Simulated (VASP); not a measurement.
**Te2Pt (Moncheite) with PBE + D3(BJ): from relaxation to properties**

Aim: relax Te2Pt (Moncheite) with PBE + D3(BJ), compute its properties on that cell and hold them against experiment. The steps: full relaxation (PBE + D3(BJ)), single point with fields (PBE + D3(BJ)), bands along the symmetry lines (PBE + D3(BJ)), total and projected DOS (PBE + D3(BJ)), vibrations at Γ (PBE + D3(BJ)), core levels (PBE + D3(BJ)) and bands along the symmetry lines (PBE + D3(BJ) + SOC). The start is a cell from a database of measured crystal structures.

Main program and level: VASP 6.6.1; PBE with D3(BJ); plane waves and PAW (Te, Pt), in the first sound run; inputs show where later runs differ.

Experimental background.

“New three-dimensional dispersion in the type-II Dirac semimetals PtTe2 and PdTe2 revealed through Angle Resolved Photoemission Spectroscopy” (2024, arxiv:2312.15371) quotes from earlier work for PtTe2, trigonal 1T (CdI2 type) (flux-grown single crystal): lattice constant a (a = b) 4.025 Å; lattice constant c 5.224 Å.

“Lorentz-violating type-II Dirac fermions in transition metal dichalcogenide PtTe2” (2016, arxiv:1607.03643) reports for PtTe2, 1T, CdI2-type trigonal, by Raman spectroscopy (self-flux grown single crystal; value given as approximate, 300 K): Raman mode (Eg) about 110 cm⁻¹; Raman mode (A1g) 157 cm⁻¹.

Most raw output is cut from this account.

The database entry behind the starting cell differs from later determinations by our own check (about 0.4 % short, ideal inner coordinate), so it need not match the best structure at ambient conditions.

### 1. The starting structure

Before any relaxation, the start is as follows. Symmetry: P-3m1, No. 164, trigonal system. Conventional cell: a = 4.010 Å, b = 4.010 Å, c = 5.201 Å, α = 90.00°, β = 90.00°, γ = 120.00°. Te has 3 Pt at 2.66 Å nearest. Nearest to Pt lie 6 Te at 2.66 Å. Farther neighbours and most contacts between anions are not listed.

Coordinates:

```xyz
3
Lattice="4.0100 0.0000 0.0000 -2.0050 3.4728 0.0000 0.0000 0.0000 5.2010" Properties=species:S:1:pos:R:3 pbc="T T T"
Te    0.0000    2.3152    1.3002
Te    2.0050    1.1576    3.9007
Pt    0.0000    0.0000    0.0000
```

### 2. Full relaxation (PBE + D3(BJ))

Properties are meant for the cell that this level of theory prefers, so cell and atoms are relaxed first (ISIF = 3) until forces and stress are small; EDIFFG sets the threshold. PBE, the usual starting point, adds the gradient of the density. A dispersion term adds the long-range attraction that semilocal functionals lack. D3 with Becke-Johnson damping keeps a finite attraction at short range.

Input file INCAR:

```
SYSTEM = Te2Pt
PREC = Accurate
ENCUT = 400
EDIFF = 1E-06
NELM = 100
ISMEAR = 0
SIGMA = 0.05
LREAL = .FALSE.
ALGO = Normal
GGA = PE
IVDW = 12
NBANDS = 17
LORBIT = 11
LWAVE = .FALSE.
LCHARG = .FALSE.
KPAR = 2
IBRION = 2
NSW = 60
ISIF = 3
EDIFFG = -0.01
```

Input file POSCAR:

```
Te2Pt
1.0
    4.0100000000      0.0000000000      0.0000000000
   -2.0050000000      3.4727618692      0.0000000000
    0.0000000000      0.0000000000      5.2010000000
Te Pt
2 1
Direct
    0.3333333333      0.6666666667      0.2500000000
    0.6666666667      0.3333333333      0.7500000000
    0.0000000000      0.0000000000      0.0000000000
```

Input file KPOINTS:

```
Automatic mesh
0
Gamma
6 6 4
0 0 0
```

PAW data sets: Te and Pt (PBE family, release 64).

Launch:

```bash
$ mpirun -np 2 vasp_std
```

Run time: 37 s. Hardware: 2 MPI ranks of AMD EPYC 9R45, shared host; peak memory 0.34 GiB; 72 s of CPU time.

The k-mesh is coarse for a metal. The run keeps the 12 symmetry operations of its start, so it cannot find a distortion of lower symmetry.

Step by step:

```
step  energy less that of the first step (eV)  largest force (eV/Å)  pressure (GPa)  volume (Å³)
   1                                   0.0000                1.0756            4.60        72.43
   2                                   0.0700                0.4823           -7.10        79.94
   3                                  -0.0609                0.3573           -0.93        75.29
   4                                  -0.0609                0.3712           -0.81        75.23
   5                                  -0.0758                0.2542           -0.53        74.44
   6                                  -0.0869                0.0031            0.24        72.85
   7                                  -0.0870                0.0257            0.17        73.02
   8                                  -0.0895                0.0659           -0.45        73.09
   9                                  -0.0896                0.0749           -0.52        73.10
  10                                  -0.0908                0.0187            0.12        72.51
  11                                  -0.0908                0.0247            0.06        72.57
  12                                  -0.0908                0.0256            0.05        72.58
  13                                  -0.0909                0.0197           -0.01        72.63
  14                                  -0.0909                0.0141           -0.05        72.67
  15                                  -0.0909                0.0049            0.06        72.62
  16                                  -0.0909                0.0011            0.04        72.64
```

```
conventional cell, symmetrised  before  after  change
                         a (Å)   4.010  4.046  +0.9 %
                         b (Å)   4.010  4.046  +0.9 %
                         c (Å)   5.201  5.124  -1.5 %
              volume (Å³/atom)   24.14  24.21  +0.3 %
```

The atoms that moved most (Å, as changes of fractional coordinates times the final cell):

```
atom     dx     dy      dz  length
 Te2  0.000  0.000  -0.078   0.078
 Te1  0.000  0.000   0.078   0.078
```

The relaxed structure:

```xyz
3
Lattice="4.0457 0.0000 0.0000 -2.0229 3.5037 0.0000 0.0000 0.0000 5.1244" Properties=species:S:1:pos:R:3 pbc="T T T"
Te    0.0000    2.3358    1.3596
Te    2.0229    1.1679    3.7648
Pt    0.0000    0.0000    0.0000
```

Numbers from this step:

| Property | Result |
| --- | --- |
| electrons | 22 |
| bands | 17 |
| irreducible k-points | 24 |
| symmetry operations | 12 |
| free energy (TOTEN) | -15.20 eV |
| energy at zero smearing | -15.20 eV |
| Fermi energy | 8.835 eV |
| pressure | 0.03593 GPa |
| metallic | yes |
| SCF cycles over all ionic steps | 106 |

It ends with a largest force of 0.001 eV/Å and a pressure of 0.04 GPa. The volume lies +0.3 % from that of the database's start.

### 3. Single point with fields (PBE + D3(BJ))

The relaxed cell gets a fresh self-consistent run, on a basis set for its own volume, to fix the density and to check the remaining stress.

INCAR: that of step 2 with these lines changed.

```diff
@@ -14,7 +14,5 @@
 LWAVE = .FALSE.
-LCHARG = .FALSE.
-KPAR = 2
-IBRION = 2
-NSW = 60
-ISIF = 3
-EDIFFG = -0.01
+LCHARG = .TRUE.
+ISIF = 2
+LELF = .TRUE.
+LVHAR = .TRUE.
```

Input file POSCAR:

```
Te2Pt
1.0
    4.0457316313      0.0000000000      0.0000000000
   -2.0228658157      3.5037063697      0.0000000000
    0.0000000000      0.0000000000      5.1244101219
Te Pt
2 1
Direct
    0.3333333333      0.6666666667      0.2653140221
    0.6666666667      0.3333333333      0.7346859779
    0.0000000000      0.0000000000      0.0000000000
```

KPOINTS is that of step 2.

Launch:

```bash
$ mpirun -np 2 vasp_std
```

The job ended after 5 s (2 MPI ranks; peak memory 0.26 GiB; 9.3 s of CPU time).

Numbers from this step:

```
SCF cycles          : 13
bands               : 18
free energy (TOTEN) : -15.21 eV
pressure            : 0.05366 GPa
```

Valence electrons inside each PAW sphere by angular momentum. Sphere charges, by row:

```
atom  s (e)  p (e)  d (e)  tot (e)
 Te1  1.397   1.86  0.073    3.331
 Te2  1.397   1.86  0.073    3.331
 Pt3  0.671  0.628  8.092    9.391
```

Electrostatic potential energy in the ac plane at fractional y = 0.000, with atoms of Pt within 0.2 Å of it. With pseudopotentials it is smooth inside the atoms' cores, unlike the true potential.

Ten even steps from '_' (-64 eV) to '@' (4 eV), each cell a mean:
```
____::**@@@@@@@@@@@@%%++..__
..::++##@@@@@@@@@@@@%%##--..
++**%%@@@@@@%%%%@@@@@@%%##**
%%%%@@@@@@@@%%%%%%@@@@@@@@%%
@@@@@@@@@@@@%%%%%%@@@@@@@@@@
@@@@@@@@@@@@%%%%%%@@@@@@@@@@
@@@@@@@@@@@@@@@@@@@@@@@@@@@@
@@@@@@@@@@@@@@@@@@@@@@@@@@@@
@@@@@@@@@@@@@@@@@@@@@@@@@@@@
@@@@@@@@@@@@@@@@@@@@@@@@@@@@
@@@@@@@@@@@@@@%%@@@@@@@@@@@@
@@@@@@@@@@@@%%%%%%@@@@@@@@@@
@@@@@@@@@@@@%%%%%%@@@@@@@@@@
**##%%@@@@@@%%%%%%@@@@@@%%##
::--**%%@@@@@@@@@@@@@@##++--
____--**@@@@@@@@@@@@%%++..__
____::++@@@@@@@@@@@@%%++____
```
Columns run along a (4.0 Å; values clipped at the 3rd and 97th percentile), rows up along c (5.1 Å). Atoms in or near the plane, at fractional coordinates: Pt at (0.00, 0.00).

ELF in the ac plane at fractional y = 0.000, with atoms of Pt within 0.2 Å of it. It is the smooth field of the valence electrons, not physical close to the nuclei.

Ten even steps from '0' (0.00) to '9' (0.70), each cell a mean:
```
00244433344410
11345555554431
55446788775445
54457899986445
33347899986433
22236899975322
00124577753110
00012345431100
00012344431000
00113566642100
11235789874211
33347899986433
44457899986444
55456788875445
33445666665443
00244433444410
10244322334400
```
Columns run along a (4.0 Å), rows up along c (5.1 Å). Atoms in or near the plane, at fractional coordinates: Pt at (0.00, 0.00).

Valence density in the ac plane at fractional y = 0.000, with atoms of Pt within 0.2 Å of it. It is the smooth field of the valence electrons, not physical close to the nuclei.

Values in e/Å³, 17 rows by 14 columns, each cell a mean:
```
3.1 2.6 1.6 0.9 0.4 0.2 0.2 0.2 0.2 0.3 0.5 1.0 2.0 2.7
2.2 1.9 1.1 0.6 0.3 0.2 0.2 0.2 0.2 0.3 0.4 0.7 1.4 2.0
1.1 0.9 0.6 0.4 0.3 0.3 0.3 0.3 0.3 0.3 0.3 0.4 0.7 1.0
0.4 0.4 0.3 0.3 0.2 0.3 0.3 0.3 0.3 0.3 0.2 0.3 0.3 0.4
0.2 0.2 0.2 0.2 0.2 0.2 0.3 0.3 0.3 0.2 0.2 0.2 0.2 0.2
0.1 0.1 0.1 0.1 0.2 0.2 0.3 0.3 0.2 0.2 0.1 0.1 0.1 0.1
0.0 0.0 0.1 0.1 0.1 0.2 0.2 0.2 0.2 0.1 0.1 0.1 0.0 0.0
0.0 0.0 0.0 0.1 0.1 0.1 0.2 0.2 0.2 0.1 0.1 0.1 0.0 0.0
0.0 0.0 0.0 0.1 0.1 0.1 0.2 0.2 0.1 0.1 0.1 0.1 0.0 0.0
0.0 0.0 0.0 0.1 0.1 0.1 0.2 0.2 0.2 0.1 0.1 0.1 0.0 0.0
0.1 0.1 0.1 0.1 0.1 0.2 0.2 0.2 0.2 0.2 0.1 0.1 0.1 0.1
0.1 0.1 0.1 0.1 0.2 0.2 0.3 0.3 0.3 0.2 0.2 0.1 0.1 0.1
0.3 0.3 0.2 0.2 0.2 0.3 0.3 0.3 0.3 0.3 0.2 0.2 0.2 0.3
0.9 0.7 0.5 0.3 0.3 0.3 0.3 0.3 0.3 0.3 0.3 0.4 0.6 0.8
1.8 1.5 0.9 0.5 0.3 0.3 0.2 0.2 0.2 0.3 0.4 0.6 1.1 1.6
2.9 2.4 1.5 0.8 0.4 0.2 0.2 0.2 0.2 0.3 0.5 1.0 1.9 2.5
3.5 2.9 1.8 1.0 0.4 0.2 0.2 0.2 0.2 0.3 0.5 1.2 2.2 3.1
```
Columns run along a (4.0 Å), rows up along c (5.1 Å). Atoms in or near the plane, at fractional coordinates: Pt at (0.00, 0.00).

In this run the pressure is 0.05 GPa, small enough to go on.

### 4. Bands along the symmetry lines (PBE + D3(BJ))

The mesh alone shows little of the dispersion and can miss band extrema, so KPOINTS_OPT adds a path through the symmetry points after the self-consistent cycle.

Input file INCAR:

```
SYSTEM = Te2Pt
PREC = Accurate
ENCUT = 400
EDIFF = 1E-06
NELM = 100
ISMEAR = 0
SIGMA = 0.05
LREAL = .FALSE.
ALGO = Normal
GGA = PE
IVDW = 12
NBANDS = 24
LORBIT = 11
LWAVE = .FALSE.
LCHARG = .FALSE.
KPAR = 2
```

POSCAR is that of step 3.

KPOINTS is that of step 3.

Input file KPOINTS_OPT:

```
Line mode
16
Line-mode
Reciprocal
  0.00000000   0.00000000   0.00000000 GAMMA
  0.50000000   0.00000000   0.00000000 M

  0.50000000   0.00000000   0.00000000 M
  0.33333333   0.33333333   0.00000000 K

  0.33333333   0.33333333   0.00000000 K
  0.00000000   0.00000000   0.00000000 GAMMA

  0.00000000   0.00000000   0.00000000 GAMMA
  0.00000000   0.00000000   0.50000000 A

  0.00000000   0.00000000   0.50000000 A
  0.50000000   0.00000000   0.50000000 L

  0.50000000   0.00000000   0.50000000 L
  0.33333333   0.33333333   0.50000000 H

  0.33333333   0.33333333   0.50000000 H
  0.00000000   0.00000000   0.50000000 A

  0.50000000   0.00000000   0.50000000 L
  0.50000000   0.00000000   0.00000000 M

  0.33333333   0.33333333   0.00000000 K
  0.33333333   0.33333333   0.50000000 H
```

Launch:

```bash
$ mpirun -np 2 vasp_std
```

Wall time 25 s (2 MPI ranks); peak memory 0.36 GiB; 48 s of CPU time.

Spin-orbit coupling is off here; with elements this heavy it splits and shifts levels by tenths of an eV or more.

This step gave:

```
SCF cycles : 14
bands      : 24
pressure   : 0.02655 GPa
```

Electronic bands along the path, in eV, zero at the Fermi level; # counts the bands kept:

```
          point     #6     #7     #8     #9    #10    #11   #12   #13
              Γ  -2.68  -0.49  -0.49   0.81   0.81   1.59  2.60  4.20
0.47 of the way  -3.34  -2.23  -1.80  -0.98   1.65   1.87  3.88  5.24
              M  -3.42  -3.37  -3.31  -2.89   0.07   2.62  3.93  5.40
0.53 of the way  -3.46  -2.83  -2.56  -1.57  -0.16   1.06  3.03  5.21
              K  -3.61  -1.92  -1.80  -1.80  -0.20  -0.20  2.53  6.47
0.47 of the way  -3.45  -2.78  -2.44  -0.10   0.56   1.59  3.54  5.40
              Γ  -2.68  -0.49  -0.49   0.81   0.81   1.59  2.60  4.20
0.47 of the way  -2.61  -0.94  -0.94   0.31   1.45   1.45  3.08  5.06
              A  -2.30  -1.38  -1.31  -1.31   2.22   2.22  4.19  4.96
0.47 of the way  -3.19  -1.26  -1.25  -1.02   0.74   0.83  3.33  5.23
              L  -3.38  -3.22  -2.29  -0.70   0.25   1.35  4.38  4.43
0.47 of the way  -3.46  -3.41  -2.50  -2.08   1.63   2.18  4.75  5.07
              H  -3.99  -3.45  -2.70  -2.70   2.62   2.62  5.84  6.77
0.47 of the way  -3.28  -1.90  -1.86  -1.55   0.53   1.79  4.46  4.92
              A  -2.30  -1.38  -1.31  -1.31   2.22   2.22  4.19  4.96
      jump to L  -3.38  -3.22  -2.29  -0.70   0.25   1.35  4.38  4.43
0.47 of the way  -3.43  -3.28  -2.89  -1.65   1.23   1.38  3.26  4.26
              M  -3.42  -3.37  -3.31  -2.89   0.07   2.62  3.93  5.40
      jump to K  -3.61  -1.92  -1.80  -1.80  -0.20  -0.20  2.53  6.47
0.53 of the way  -3.67  -3.09  -2.43  -2.43   1.31   1.31  4.28  6.70
              H  -3.99  -3.45  -2.70  -2.70   2.62   2.62  5.84  6.77
```

Of the projections kept (Te, Pt), the largest for each band there; the rest of the weight can lie on other orbitals:

```
point       #6       #7       #8       #9      #10      #11      #12      #13
    Γ  Pt 0.90  Te 0.84  Te 0.84  Te 0.57  Te 0.57  Te 0.98  Te 0.69  Pt 0.54
    M  Pt 1.00  Pt 0.99  Te 0.77  Pt 0.75  Pt 0.64  Te 0.65  Pt 0.59  Te 0.56
    K  Pt 0.99  Te 0.74  Pt 0.57  Pt 0.57  Pt 0.63  Pt 0.63  Pt 0.62  Te 0.72
    Γ  Pt 0.90  Te 0.84  Te 0.84  Te 0.57  Te 0.57  Te 0.98  Te 0.69  Pt 0.54
    A  Te 0.97  Te 0.51  Te 0.91  Te 0.91  Te 0.58  Te 0.58  Pt 0.53  Pt 0.61
    L  Pt 0.98  Pt 0.93  Te 0.75  Te 0.83  Te 0.50  Pt 0.55  Te 0.94  Te 0.60
```

There is no gap at this level.

### 5. Total and projected DOS (PBE + D3(BJ))

Here the states are counted by energy and projected on the atoms. The mesh is finer than in the run before.

INCAR: that of step 4 with these lines changed.

```diff
@@ -5,3 +5,3 @@
 NELM = 100
-ISMEAR = 0
+ISMEAR = -5
 SIGMA = 0.05
@@ -16 +16,2 @@
 KPAR = 2
+NEDOS = 2001
```

POSCAR is that of step 4.

Input file KPOINTS:

```
Automatic mesh
0
Gamma
8 8 6
0 0 0
```

Launch:

```bash
$ mpirun -np 2 vasp_std
```

Elapsed: 13 s, on 2 MPI ranks; peak memory 0.37 GiB.

With tetrahedra the forces and stress of a metal are not exact derivatives of the energy.

Numbers from this step:

```yaml
scf_cycles: 15
irreducible_k_points: 50
free_energy_toten: -15.22 eV
fermi_energy: 8.872 eV
pressure: 0.02266 GPa
dos_at_the_fermi_level: 1.010 states/eV/cell
```

The density of states has structure finer than the step of the table below, so its rows give means over 0.5 eV, whole bins alone (the curve runs from -12.0 to 6.55 eV). Peaks (eV: height): total -5.55: 6.03, -5.27: 5.48, -3.98: 7.57, -3.43: 11.7; Pt d -5.55: 3.12, -3.98: 5.12, -3.59: 3.79, -3.43: 9.38; Te p -6.54: 1.30, -5.55: 1.21, -5.27: 1.14, 1.90: 0.991; Te s -11.68: 3.51; Pt s -6.54: 0.841, -5.22: 0.168, -3.43: 0.332, 3.74: 0.487.

States under -12.0 eV and over 6.5 eV are left out. Table of density of states by energy, zero at the Fermi level; means over each step; values in states/eV/cell:

```
energy (eV)   total    Pt d     Te p     Te s     Pt s     Te d
      -11.5    2.47   0.143   0.0218     1.61   0.0285  0.00134
      -11.0   0.545  0.0284  0.00476    0.368  0.00364   2.2e-4
      -10.5  0.0223  4.7e-4   1.4e-4   0.0156   9.4e-5        0
      -10.0       0       0        0        0        0        0
       -9.5       0       0        0        0        0        0
       -9.0       0       0        0        0        0        0
       -8.5       0       0        0        0        0        0
       -8.0       0       0        0        0        0        0
       -7.5       0       0        0        0   2.8e-6        0
       -7.0   0.481  0.0664    0.122  0.00808   0.0758  0.00186
       -6.5    2.47   0.433    0.629   0.0449    0.333   0.0106
       -6.0    2.53   0.723    0.646   0.0349   0.0921  0.00925
       -5.5    4.02    1.92    0.835   0.0408   0.0933   0.0281
       -5.0    2.62    1.21    0.510   0.0695   0.0927   0.0220
       -4.5    2.91    1.45    0.470   0.0552   0.0962   0.0291
       -4.0    4.89    3.18    0.543   0.0715   0.0546   0.0411
       -3.5    4.44    3.32    0.233   0.0391    0.137   0.0332
       -3.0    2.76    1.33    0.483   0.0503   0.0936   0.0215
       -2.5    2.74    1.05    0.673   0.0310   0.0221   0.0216
       -2.0    2.18   0.669    0.647   0.0414   0.0180   0.0190
       -1.5    2.22   0.493    0.765   0.0538   0.0207   0.0234
       -1.0    1.40   0.229    0.543   0.0333   0.0123   0.0177
       -0.5   0.584   0.101    0.220   0.0222  0.00703  0.00890
        0.0   0.961   0.288    0.279   0.0470   0.0115   0.0187
        0.5    1.82   0.532    0.551   0.0712   0.0204   0.0398
        1.0    1.70   0.426    0.596   0.0528   0.0202   0.0359
        1.5    2.02   0.466    0.794   0.0472   0.0272   0.0385
        2.0    1.63   0.364    0.706   0.0271   0.0144   0.0250
        2.5   0.207  0.0445   0.0929  0.00278  0.00357  0.00335
        3.0   0.211  0.0105   0.0295  0.00373   0.0447   0.0224
        3.5    1.43  0.0973    0.225   0.0351    0.259    0.138
        4.0    1.75  0.0925    0.298   0.0451    0.305    0.165
        4.5    1.16  0.0614    0.183   0.0363    0.144    0.115
        5.0    2.38   0.135    0.269   0.0661    0.143    0.277
        5.5   0.893  0.0517   0.0796   0.0147   0.0178    0.126
        6.0    1.62  0.0764    0.126   0.0396   0.0250    0.248
```

The finer mesh and the other smearing move the Fermi level by +0.04 eV from the 6×6×4 run, a small shift, which tests the Fermi level alone. Of the states within 0.3 eV of the Fermi level, the largest shares in the PAW spheres are Te p 30 % and Pt d 29 %. The rest lies in smaller channels or between the spheres.

### 6. Vibrations at Γ (PBE + D3(BJ))

Zone-centre modes test whether the atoms sit at a minimum within this cell. IBRION = 6 takes the force constants from differences of forces between displaced cells, so the forces must be tight.

Input file INCAR:

```
SYSTEM = Te2Pt
PREC = Accurate
ENCUT = 400
EDIFF = 1E-08
NELM = 100
ISMEAR = 1
SIGMA = 0.2
LREAL = .FALSE.
ALGO = Normal
GGA = PE
IVDW = 12
NBANDS = 17
LORBIT = 11
LWAVE = .FALSE.
LCHARG = .FALSE.
KPAR = 2
IBRION = 6
NFREE = 2
POTIM = 0.015
ISIF = 2
NSW = 1
```

POSCAR is that of step 5.

Input file KPOINTS:

```
Automatic mesh
0
Gamma
11 11 8
0 0 0
```

Launch:

```bash
$ mpirun -np 2 vasp_std
```

Run time: 3.5 min. Hardware: 2 MPI ranks; peak memory 1.4 GiB.

The last energy, forces, stress and levels in OUTCAR belong to the last displaced cell, not to the cell of POSCAR.

Numbers from this step:

```
bands                     : 17
irreducible k-points      : 110
pressure of the cell      : -0.02853 GPa
largest force of the cell : 0.05720 eV/Å
```

The modes at Γ (shares of kinetic energy by element, %):

```
mode  frequency (cm⁻¹)  symmetry  Te %  Pt %
   1               0.0  acoustic    57    43
   2               0.0  acoustic    57    43
   3               0.0  acoustic    57    43
   4             104.6        Eg   100     0
   5             104.6        Eg   100     0
   6             154.1       A1g   100     0
   7             161.6       A2u    43    57
   8             170.9        Eu    43    57
   9             170.9        Eu    43    57
```

Displacements in mode 5 (104.6 cm⁻¹), the largest set to 1:
```
Te1 -0.24  1.00  0.00
Te2  0.24 -1.00  0.00
Pt3  0.00  0.00  0.00
```

Displacements in mode 9 (170.9 cm⁻¹), the largest set to 1:
```
Te1  0.18 -0.76  0.00
Te2  0.18 -0.76  0.00
Pt3 -0.24  1.00  0.00
```

The three acoustic modes come out at zero, and all others are real. By the characters of their eigenvectors the optical modes sort into (cm⁻¹) Raman active: Eg 105, A1g 154; infrared active: A2u 162, Eu 171. With a centre of inversion no mode is active in both.

[end of part 1 of 2]

[Lines on the potential files, build, host, timing and source positions are cut from VASP's logs without a mark.]

[Logs are printed without paths, hosts, clocks, repeated set-up lines and the standing remarks that a program may print on its own settings, such as how far it seeks lower states.]

[Hosts, paths, dates, database ids (printed as entryN), source tags and the programs' standing remarks are cut or masked in the printed files.]

[A measured line is paired with the nearest computed mode of its activity, which favours agreement.]

[In band tables of VASP the shares of atoms and orbitals are scaled to a sum of 1 inside the atoms' spheres.]
